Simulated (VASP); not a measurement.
The system is SrMg.

```
Sr Mg
1.0
     2.04181    1.17884    5.52242
    -2.04181    1.17884    5.52242
     0.00000   -2.35768    5.52242
Sr Mg
1 1
Direct
  0.50000 0.50000 0.50000
  0.00000 0.00000 0.00000
```

The cell comes from a database or a generator and needn't be the stable form of this composition.

| Item | Value |
| --- | --- |
| Program | VASP 6.6.1 |
| Task | relaxation of cell and atoms |
| Functional | revPBE |
| Dispersion | D3(BJ) |
| Potentials or basis | VASP PAW PBE potentials, release 64 (Sr_sv, Mg) |
| Cutoff | 600 eV |
| k mesh | 8 × 8 × 8 |
| Occupations | fermi-dirac, width 0.05 eV |
| Spin | no spin polarisation |

At the start: pressure -0.9 GPa; volume 39.88 Å³/atom.

Problem. Where does the relaxation end?

Solution. Over 8 steps the energy falls by 18.6 meV/atom and the volume is 36.65 Å³/atom (-8.1 %); space group R-3m (No. 166, to 0.05 Å).

Step by step:
```
step  energy change (eV)  largest force (eV/Å)  pressure (GPa)  volume (Å³)
   1              0.0000                0.0000           -0.89        79.75
   2             -0.0179                0.0000           -0.49        77.22
   3             -0.0305                0.0000            0.15        73.82
   4             -0.0313                0.0000            0.37        72.72
   5             -0.0366                0.0000            0.15        72.98
   6             -0.0370                0.0000            0.06        73.07
   7             -0.0370                0.0000            0.07        73.06
   8             -0.0371                0.0000            0.03        73.31
```

Final structure:
```
CELL_PARAMETERS angstrom
1.93615 1.11784 5.64523
-1.93615 1.11784 5.64523
0.00000 -2.23567 5.64523
ATOMIC_POSITIONS crystal
Sr 0.50000 0.50000 0.50000
Mg 0.00000 0.00000 0.00000
```

Caveat: the PAW data sets were made with another functional, which shifts forces and pressure a little; pairwise dispersion overbinds metals, which lowers pressure and volume.

The revPBE+D3(BJ) cell relaxation behind this (2 atoms in its input) needed 5.5 min of wall time on one MPI rank of AMD EPYC 9R45 (Zen 5). Launch command: `mpirun -np 1 vasp_std > vasp.out`. The host was shared with other jobs.
